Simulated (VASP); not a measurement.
**NiS: input slips in a relaxation and what they do**

Aim: see how common mistakes in a VASP relaxation show up, on NiS. The starting structure is a measured crystal structure from the Crystallography Open Database. The first relaxation on each setting starts from this cell expanded by 3 % in volume.

Method: Kohn-Sham DFT with plane waves and PAW; PBEsol, in VASP 6.6.1.

## Step 1: The structure

Symmetry: P6_3/mmc, No. 194, hexagonal system. The conventional cell has a = 3.439 Å, b = 3.439 Å, c = 5.351 Å, α = 90.00°, β = 90.00°, γ = 120.00°. Nearest to Ni lie 6 S at 2.39 Å and 2 Ni at 2.68 Å. S has 6 Ni at 2.39 Å nearest. Farther neighbours and most contacts between anions are not listed.

## Step 2: Reference relaxation

This run starts from the cell of an earlier relaxation, which isn't shown; the restart sets up the plane waves anew.

The input, INCAR:

```
SYSTEM = NiS
PREC = Accurate
ENCUT = 450
EDIFF = 1E-06
NELM = 100
ISMEAR = 1
SIGMA = 0.15
LREAL = .FALSE.
ALGO = Normal
GGA = PS
NBANDS = 24
ISPIN = 2
MAGMOM = 1 -1 0 0
LMAXMIX = 4
LORBIT = 11
LWAVE = .FALSE.
LCHARG = .FALSE.
KPAR = 4
IBRION = 2
NSW = 50
ISIF = 3
EDIFFG = -0.004
```

The input, POSCAR:

```
NiS
1.0
    3.4059360900      0.0000000000      0.0000000000
   -1.7029680451      2.9496271777      0.0000000000
    0.0000000000      0.0000000000      5.0763183624
Ni S
2 2
Direct
    0.0000000000      0.0000000000      0.5000000000
    0.0000000000      0.0000000000      0.0000000000
    0.6666666667      0.3333333333      0.7500000000
    0.3333333333      0.6666666667      0.2500000000
```

The input, KPOINTS:

```
Automatic mesh
0
Gamma
12 12 8
0 0 0
```

PAW data sets: Ni and S (PBE family, release 64).

On the command line:

```sh
$ mpirun -np 4 vasp_std
```

Output:

```text
[banner, memory and clock lines left out]
running    4 mpi-ranks, on    1 nodes
 distrk:  each k-point on    1 cores,    4 groups
 distr:  one band on    1 cores,    1 groups

 POSCAR found type information on POSCAR NiS
 POSCAR found :  2 types and       4 ions
|                                                                             |
|               ----> ADVICE to this user running VASP <----                  |
|                                                                             |
|     You enforced a specific xc type in the INCAR file but a different       |
|     [... a line on the potential file left out ...]
|     I HOPE YOU KNOW WHAT YOU ARE DOING!                                     |
|                                                                             |

 LDA part: xc-table for (Slater+PW92), standard interpolation
 POSCAR, INCAR and KPOINTS ok, starting setup
 FFT: planning ... GRIDC
 FFT: planning ... GRID_SOFT
 FFT: planning ... GRID
 WAVECAR not read
 entering main loop
       N       E                     dE             d eps       ncg     rms          rms(c)
DAV:   1     0.195518950074E+03    0.19552E+03   -0.12991E+04  9248   0.140E+03
DAV:   2    -0.862291678728E+01   -0.20414E+03   -0.19026E+03  9672   0.300E+02
DAV:   3    -0.243056417194E+02   -0.15683E+02   -0.15048E+02 11520   0.939E+01
DAV:   4    -0.247657977692E+02   -0.46016E+00   -0.45907E+00 10712   0.163E+01
DAV:   5    -0.247832033128E+02   -0.17406E-01   -0.17402E-01 12440   0.320E+00    0.225E+01
DAV:   6    -0.266038588901E+02   -0.18207E+01   -0.28374E+01 10776   0.102E+02    0.237E+01
DAV:   7    -0.224641003238E+02    0.41398E+01   -0.10520E+01 10560   0.796E+01    0.789E+00
DAV:   8    -0.225685167698E+02   -0.10442E+00   -0.12505E+00 12632   0.840E+00    0.243E+00
DAV:   9    -0.225432376109E+02    0.25279E-01   -0.49884E-02 13040   0.411E+00    0.791E-01
DAV:  10    -0.225428764569E+02    0.36115E-03   -0.10633E-02 14056   0.981E-01    0.376E-01
DAV:  11    -0.225428670940E+02    0.93629E-05   -0.15942E-03 14632   0.762E-01    0.112E-01
DAV:  12    -0.225429441890E+02   -0.77095E-04   -0.32099E-04 14296   0.342E-01    0.551E-02
DAV:  13    -0.225429692964E+02   -0.25107E-04   -0.58151E-05 13112   0.851E-02    0.374E-02
DAV:  14    -0.225429635608E+02    0.57357E-05   -0.97822E-06 13960   0.413E-02    0.174E-02
DAV:  15    -0.225429633853E+02    0.17547E-06   -0.49883E-06 12720   0.366E-02
   1 F= -.22542963E+02 E0= -.22542670E+02  d E =-.225430E+02  mag=    -0.0000
 curvature:   0.00 expect dE= 0.000E+00 dE for cont linesearch  0.000E+00
 trial: gam= 0.00000 g(F)=  0.310E-47 g(S)=  0.385E-04 ort = 0.000E+00 (trialstep = 0.100E+01)
 search vector abs. value=  0.385E-04
 bond charge predicted
       N       E                     dE             d eps       ncg     rms          rms(c)
DAV:   1    -0.225435117637E+02   -0.54820E-03   -0.62220E-03  9928   0.114E+00    0.210E-01
DAV:   2    -0.225437341243E+02   -0.22236E-03   -0.48901E-03 10336   0.149E+00    0.219E-01
DAV:   3    -0.225429851234E+02    0.74900E-03   -0.16245E-03 10384   0.925E-01    0.489E-02
DAV:   4    -0.225429631636E+02    0.21960E-04   -0.14034E-04 10560   0.818E-02    0.219E-02
DAV:   5    -0.225429608436E+02    0.23200E-05   -0.50162E-06 12416   0.308E-02    0.122E-02
DAV:   6    -0.225429606742E+02    0.16938E-06   -0.22798E-06  7672   0.122E-02
   2 F= -.22542961E+02 E0= -.22542663E+02  d E =0.271109E-05  mag=    -0.0000
 trial-energy change:    0.000003  1 .order   -0.000019   -0.000039    0.000000
 step:   0.9936(harm=  0.9936)  dis= 0.00000  next Energy=   -22.542983 (dE=-0.191E-04)
 reached required accuracy - stopping structural energy minimisation
```

Elapsed: 1.8 min, on 4 MPI ranks of AMD EPYC 7R43, shared host; peak memory 0.91 GiB; 7.3 min of CPU time.

The logs omit lines about the potential files and the build; timing stands in the text.

OUTCAR, selected parts (step 2):

```text
ion  position               nearest neighbor table
   1  0.000  0.000  0.500-   3 2.34   4 2.34   3 2.34   4 2.34   3 2.34   4 2.34   2 2.54   2 2.54

  LATTYP: Found a hexagonal cell.
 ALAT       =     3.4059360900
 C/A-ratio  =     1.4904326530

 Subroutine GETGRP returns: Found 24 space group operations
 (whereof 12 operations were pure point group operations)

The static configuration has the point symmetry D_3d.
 The point group associated with its full space group is D_6h.

 Found     95 irreducible k-points:

   k-points           NKPTS =     95   k-points in BZ     NKDIM =     95   number of bands    NBANDS=     24

   dimension x,y,z NGX =    24 NGY =   24 NGZ =   36
   dimension x,y,z NGXF=    48 NGYF=   48 NGZF=   72

   ENCUT  =  450.0 eV  33.07 Ry    5.75 a.u.   5.89  5.89  8.78*2*pi/ulx,y,z

   NELECT =      32.0000    total number of electrons

 k-points in reciprocal lattice and weights: Automatic mesh
   0.00000000  0.00000000  0.00000000       0.001
   0.08333333  0.00000000  0.00000000       0.005
   0.16666667 -0.00000000  0.00000000       0.005
   0.25000000  0.00000000  0.00000000       0.005
   0.33333333  0.00000000  0.00000000       0.005
   0.41666667  0.00000000  0.00000000       0.005
   0.50000000  0.00000000  0.00000000       0.003
   0.08333333  0.08333333  0.00000000       0.005
   0.16666667  0.08333333  0.00000000       0.010
[...]
0.33333333  0.25000000  0.50000000       0.010
   0.33333333  0.33333333  0.50000000       0.002

 average (electrostatic) potential at core
       1 -82.0719       2 -82.0719       3 -83.3953       4 -83.3953

 E-fermi :   9.3725

 spin component 1
 k-point     1 :       0.0000    0.0000    0.0000
  band No.  band energies     occupation
    ...
     12       7.6430      1.00000
     13       7.8654      1.00000
     14       7.8654      1.00000
     15       8.7516      1.00000
     16       9.1303      1.02236
     17      11.0035     -0.00000
     18      11.0035     -0.00000
     19      12.6520      0.00000
     20      14.2288      0.00000
     21      15.9086      0.00000
    ...

 k-point     2 :       0.0833    0.0000    0.0000
  band No.  band energies     occupation
    ...
     12       7.7688      1.00000
     13       7.8288      1.00000
     14       7.8630      1.00000
     15       9.0287      1.00278
     16       9.1089      1.01611
     17      10.5732     -0.00000
     18      10.9260     -0.00000
     19      13.2459      0.00000
     20      14.6683      0.00000
     21      15.8017      0.00000
    ...

 k-point     3 :       0.1667   -0.0000    0.0000
  band No.  band energies     occupation
    ...
     11       7.4881      1.00000
     12       7.7753      1.00000
     13       7.8577      1.00000
     14       7.8992      1.00000
     15       9.0245      1.00249
     16       9.5545     -0.03544
     17       9.8861     -0.00001
     18      10.8225     -0.00000
     19      13.9832      0.00000
     20      15.5032      0.00000
    ...

 k-point     4 :       0.2500    0.0000    0.0000
  band No.  band energies     occupation
    ...
     12       7.7196      1.00000
     13       7.8473      1.00000
     14       7.8555      1.00000
     15       8.8501      1.00000
     16       9.2583      0.97954
     17       9.9807     -0.00000
     18      10.8489     -0.00000
     19      14.0501      0.00000
     20      15.6249      0.00000
     21      15.7103      0.00000
    ...

 k-point     5 :       0.3333    0.0000    0.0000
  band No.  band energies     occupation
    ...
     12       7.6600      1.00000
     13       7.6728      1.00000
     14       7.8637      1.00000
     15       8.5423      1.00000
     16       8.8207      1.00000
     17      10.1524     -0.00000
     18      10.9751     -0.00000
     19      13.9175      0.00000
     20      14.9334      0.00000
     21      15.0512      0.00000
    ...

 k-point     6 :       0.4167    0.0000    0.0000
  band No.  band energies     occupation
    ...
     12       7.5076      1.00000
     13       7.5904      1.00000
     14       7.8829      1.00000
     15       8.1821      1.00000
     16       8.6306      1.00000
     17      10.1449     -0.00000
     18      11.0954     -0.00000
     19      13.8787      0.00000
     20      14.4291      0.00000
     21      14.7648      0.00000
    ...

  Total        0.0021608      0.0021608     -0.0029249     -0.0000000      0.0000000     -0.0000000
  in kB        0.0679640      0.0679640     -0.0919987     -0.0000000      0.0000000     -0.0000000
  external PRESSURE =       0.0146431 kB  Pullay stress =       0.0000000 kB

  energy-cutoff  :      450.00
  volume of cell :       50.94
      direct lattice vectors                 reciprocal lattice vectors
     3.404703617  0.000000000  0.000000000     0.293711322  0.169574311  0.000000000
    -1.702351809  2.948559825 -0.000000000    -0.000000000  0.339148621 -0.000000000
    -0.000000000  0.000000000  5.074033153    -0.000000000  0.000000000  0.197081881

 POSITION                                       TOTAL-FORCE (eV/Angst)
 -----------------------------------------------------------------------------------
     -0.00000      0.00000      2.53702         0.000000     -0.000000      0.000000
     -0.00000      0.00000      5.07403         0.000000     -0.000000      0.000000
      1.70235      0.98285      3.80552        -0.000000      0.000000      0.000000
     -0.00000      1.96571      1.26851         0.000000     -0.000000     -0.000000
 -----------------------------------------------------------------------------------
    total drift:                               -0.000000      0.000000      0.000000

  FREE ENERGIE OF THE ION-ELECTRON SYSTEM (eV)
  ---------------------------------------------------
  free  energy   TOTEN  =       -22.5429606742 eV

  energy  without entropy=      -22.5420681344  energy(sigma->0) =      -22.54266316

 reached required accuracy - stopping structural energy minimisation

 total charge
# of ion       s       p       d       tot
------------------------------------------
    1        0.418   0.520   8.454   9.393
    2        0.418   0.520   8.454   9.393
    3        1.349   2.277   0.000   3.626
    4        1.349   2.277   0.000   3.626
--------------------------------------------------
tot          3.534   5.595  16.908  26.037

 magnetization (x)
# of ion       s       p       d       tot
------------------------------------------
    1       -0.000  -0.000   0.000   0.000
    2        0.000   0.000  -0.000  -0.000
    3        0.000   0.000   0.000   0.000
    4        0.000   0.000   0.000   0.000
--------------------------------------------------
tot          0.000   0.000   0.000   0.000

[... 1 further part left out ...]
```

CONTCAR:

```
NiS
   1.00000000000000
     3.4047036172966796    0.0000000000000418    0.0000000000000000
    -1.7023518087482674    2.9485598250293310   -0.0000000000000000
    -0.0000000000000000    0.0000000000000000    5.0740331532048835
  Ni              S
     2     2
Direct
     0.0000000000000000    0.0000000000000000    0.5000000000000000
     0.0000000000000000    0.0000000000000000    1.0000000000000000
     0.6666666667000030    0.3333333332999970    0.7500000000000000
     0.3333333332999970    0.6666666667000030    0.2500000000000000
```

The moments of the start collapse, so the state is non-magnetic; other starts or orders were not tried. The PAW data sets were made with PBE, which is usual practice but a small mismatch for other functionals. The run keeps the 24 symmetry operations of its start, so it cannot find a distortion of lower symmetry.

The reference relaxation ends at 12.735 Å³ an atom.

## Step 3: Relaxation with a k mesh far too coarse

A slip made on purpose: a k mesh far too coarse. Against step 2 the input has a 2×2×2 mesh (also changed: NELM, NCORE and KPAR).

Changes to INCAR since step 2:

```diff
@@ -4,3 +4,3 @@
 EDIFF = 1E-06
-NELM = 100
+NELM = 60
 ISMEAR = 1
@@ -17,3 +17,3 @@
 LCHARG = .FALSE.
-KPAR = 4
+NCORE = 4
 IBRION = 2
```

The input, POSCAR:

```
NiS
1.0
    3.4735566703      0.0000000000      0.0000000000
   -1.7367783352      3.0081883180      0.0000000000
    0.0000000000      0.0000000000      5.4043876045
Ni S
2 2
Direct
    0.0000000000      0.0000000000      0.5000000000
    0.0000000000      0.0000000000      0.0000000000
    0.6666666667      0.3333333333      0.7500000000
    0.3333333333      0.6666666667      0.2500000000
```

The input, KPOINTS:

```
Automatic mesh
0
Gamma
2 2 2
0 0 0
```

On the command line:

```sh
$ mpirun -np 4 vasp_std
```

Output:

```text
[banner, memory and clock lines left out]
running    4 mpi-ranks, on    1 nodes
[...]
[... a notice as in an earlier step ...]

 LDA part: xc-table for (Slater+PW92), standard interpolation
 POSCAR, INCAR and KPOINTS ok, starting setup
[...]
entering main loop
       N       E                     dE             d eps       ncg     rms          rms(c)
DAV:   1     0.199300344373E+03    0.19930E+03   -0.12677E+04   384   0.135E+03
DAV:   2    -0.698365462464E+01   -0.20628E+03   -0.19160E+03   408   0.299E+02
DAV:   3    -0.236532742390E+02   -0.16670E+02   -0.16072E+02   480   0.944E+01
DAV:   4    -0.241437911624E+02   -0.49052E+00   -0.48886E+00   472   0.165E+01
[...]
DAV:  12    -0.217843487336E+02   -0.29665E-04   -0.16298E-04   496   0.150E-01    0.445E-02
DAV:  13    -0.217843589490E+02   -0.10215E-04   -0.23194E-05   472   0.455E-02    0.238E-02
DAV:  14    -0.217843588356E+02    0.11346E-06   -0.14791E-06   320   0.126E-02
   1 F= -.21784359E+02 E0= -.21783354E+02  d E =-.217844E+02  mag=     0.0000
[... from here on, the cycles between the ionic steps are left out ...]
   2 F= -.22095885E+02 E0= -.22095156E+02  d E =-.311527E+00  mag=     0.0000
   3 F= -.22162271E+02 E0= -.22161940E+02  d E =-.377912E+00  mag=     0.0000
   4 F= -.22234330E+02 E0= -.22233942E+02  d E =-.720594E-01  mag=     0.0000
   5 F= -.22237776E+02 E0= -.22237542E+02  d E =-.755057E-01  mag=     0.0000
   6 F= -.22237654E+02 E0= -.22237429E+02  d E =0.122597E-03  mag=     0.0000
   7 F= -.22238258E+02 E0= -.22238029E+02  d E =-.481189E-03  mag=    -0.0000
[...]
reached required accuracy - stopping structural energy minimisation
```

It took 11 s on 4 MPI ranks; peak memory 0.36 GiB; 43 s of CPU time.

Parts of OUTCAR (step 3):

```text
  Total        0.0080796      0.0080796      0.0109183     -0.0000000      0.0000000     -0.0000000
  in kB        0.2542257      0.2542257      0.3435442     -0.0000000      0.0000000     -0.0000000
  external PRESSURE =       0.2839985 kB  Pullay stress =       0.0000000 kB

 POSITION                                       TOTAL-FORCE (eV/Angst)
 -----------------------------------------------------------------------------------
     -0.00000     -0.00000      2.42869         0.000000      0.000000      0.000000
      0.00000      0.00000      0.00000         0.000000      0.000000      0.000000
      1.73958      1.00435      3.64303        -0.000000     -0.000000      0.000000
     -0.00000      2.00870      1.21434         0.000000      0.000000     -0.000000
 -----------------------------------------------------------------------------------
    total drift:                               -0.000000      0.000000      0.000000

  FREE ENERGIE OF THE ION-ELECTRON SYSTEM (eV)
  ---------------------------------------------------
  free  energy   TOTEN  =       -22.2382575389 eV

  energy  without entropy=      -22.2375704947  energy(sigma->0) =      -22.23802852

 magnetization (x)
# of ion       s       p       d       tot
------------------------------------------
    1        0.003  -0.006   0.234   0.231
    2       -0.003   0.006  -0.234  -0.231
    3        0.000   0.000   0.000   0.000
    4        0.000   0.000   0.000   0.000
--------------------------------------------------
tot          0.000   0.000   0.000   0.000

[... 1 part as in an earlier step ...]

[... 3 further parts left out ...]
[key lines of the parts left out:]
E-fermi :   9.6452
```

With a k mesh far too coarse the cell ends at 12.730 Å³ an atom, -0.04 % from the reference, a by +2.2 % and c by -4.3 %.

## Step 4: Relaxation with a smearing far too wide

A slip made on purpose: a smearing far too wide. Against step 2 the input has ISMEAR = 0 and SIGMA = 2 (also changed: NELM).

Changes to INCAR since step 3:

```diff
@@ -5,4 +5,4 @@
 NELM = 60
-ISMEAR = 1
-SIGMA = 0.15
+ISMEAR = 0
+SIGMA = 2
 LREAL = .FALSE.
@@ -17,3 +17,3 @@
 LCHARG = .FALSE.
-NCORE = 4
+KPAR = 4
 IBRION = 2
```

POSCAR is that of step 3.

The input, KPOINTS:

```
Automatic mesh
0
Gamma
12 12 8
0 0 0
```

On the command line:

```sh
$ mpirun -np 4 vasp_std
```

Output:

```text
[banner, memory and clock lines left out]
running    4 mpi-ranks, on    1 nodes
[...]
[... a notice as in an earlier step ...]

 LDA part: xc-table for (Slater+PW92), standard interpolation
 POSCAR, INCAR and KPOINTS ok, starting setup
[...]
entering main loop
       N       E                     dE             d eps       ncg     rms          rms(c)
DAV:   1     0.192132451279E+03    0.19213E+03   -0.12870E+04  9192   0.136E+03
DAV:   2    -0.115991700015E+02   -0.20373E+03   -0.19086E+03  9608   0.295E+02
DAV:   3    -0.282035234013E+02   -0.16604E+02   -0.16069E+02 11520   0.948E+01
DAV:   4    -0.286735434843E+02   -0.47002E+00   -0.46914E+00 10640   0.163E+01
[...]
DAV:  13    -0.255926935470E+02    0.51670E-05   -0.88146E-06 12192   0.304E-02    0.379E-02
DAV:  14    -0.255926909471E+02    0.25999E-05   -0.69937E-06 11320   0.329E-02    0.134E-02
DAV:  15    -0.255926906688E+02    0.27836E-06   -0.27801E-06  8736   0.203E-02
   1 F= -.25592691E+02 E0= -.22589847E+02  d E =-.255927E+02  mag=     0.0000
[... from here on, the cycles between the ionic steps are left out ...]
   2 F= -.25601322E+02 E0= -.22658961E+02  d E =-.863105E-02  mag=    -0.0000
   3 F= -.25601401E+02 E0= -.22650841E+02  d E =-.871026E-02  mag=    -0.0000
   4 F= -.25601409E+02 E0= -.22651980E+02  d E =-.871797E-02  mag=    -0.0000
   5 F= -.25603948E+02 E0= -.22655363E+02  d E =-.253978E-02  mag=     0.0000
   6 F= -.25605602E+02 E0= -.22657997E+02  d E =-.419302E-02  mag=     0.0000
   7 F= -.25605737E+02 E0= -.22658554E+02  d E =-.432809E-02  mag=    -0.0000
   8 F= -.25605738E+02 E0= -.22658578E+02  d E =-.432915E-02  mag=    -0.0000
[...]
reached required accuracy - stopping structural energy minimisation
```

Wall time 2.7 min (4 MPI ranks); peak memory 1.1 GiB.

Parts of OUTCAR (step 4):

```text
  Total       -0.0095788     -0.0095788      0.0034869      0.0000000      0.0000000      0.0000000
  in kB       -0.2766584     -0.2766584      0.1007110      0.0000000      0.0000000      0.0000000
  external PRESSURE =      -0.1508686 kB  Pullay stress =       0.0000000 kB

 POSITION                                       TOTAL-FORCE (eV/Angst)
 -----------------------------------------------------------------------------------
     -1.74410      3.02087      2.63218         0.000000      0.000000     -0.000000
     -1.74410      3.02087     -0.00000         0.000000      0.000000     -0.000000
      1.74410      1.00696      3.94827        -0.000000      0.000000      0.000000
     -0.00000      2.01391      1.31609         0.000000     -0.000000     -0.000000
 -----------------------------------------------------------------------------------
    total drift:                               -0.000000      0.000000      0.000000

  FREE ENERGIE OF THE ION-ELECTRON SYSTEM (eV)
  ---------------------------------------------------
  free  energy   TOTEN  =       -25.6057377883 eV

  energy  without entropy=      -19.7114184272  energy(sigma->0) =      -22.65857811

 magnetization (x)
# of ion       s       p       d       tot
------------------------------------------
    1        0.000   0.000   0.000   0.000
    2       -0.000  -0.000  -0.000  -0.000
    3        0.000   0.000   0.000   0.000
    4        0.000   0.000   0.000   0.000
--------------------------------------------------
tot          0.000   0.000   0.000   0.000

[... 2 parts as in an earlier step ...]

[... 2 further parts left out ...]
[key lines of the parts left out:]
E-fermi :   8.3307
```

With a smearing far too wide the cell ends at 13.868 Å³ an atom, +8.90 % from the reference.

(Continued in part 2 of 2.)

[Lines on the potential files, build, host, timing and source positions are cut from VASP's logs without a mark.]

[Logs are printed without paths, hosts, clocks, repeated set-up lines and the standing remarks that a program may print on its own settings, such as how far it seeks lower states.]

[Hosts, paths, dates, database ids (printed as entryN), source tags and the programs' standing remarks are cut or masked in the printed files.]
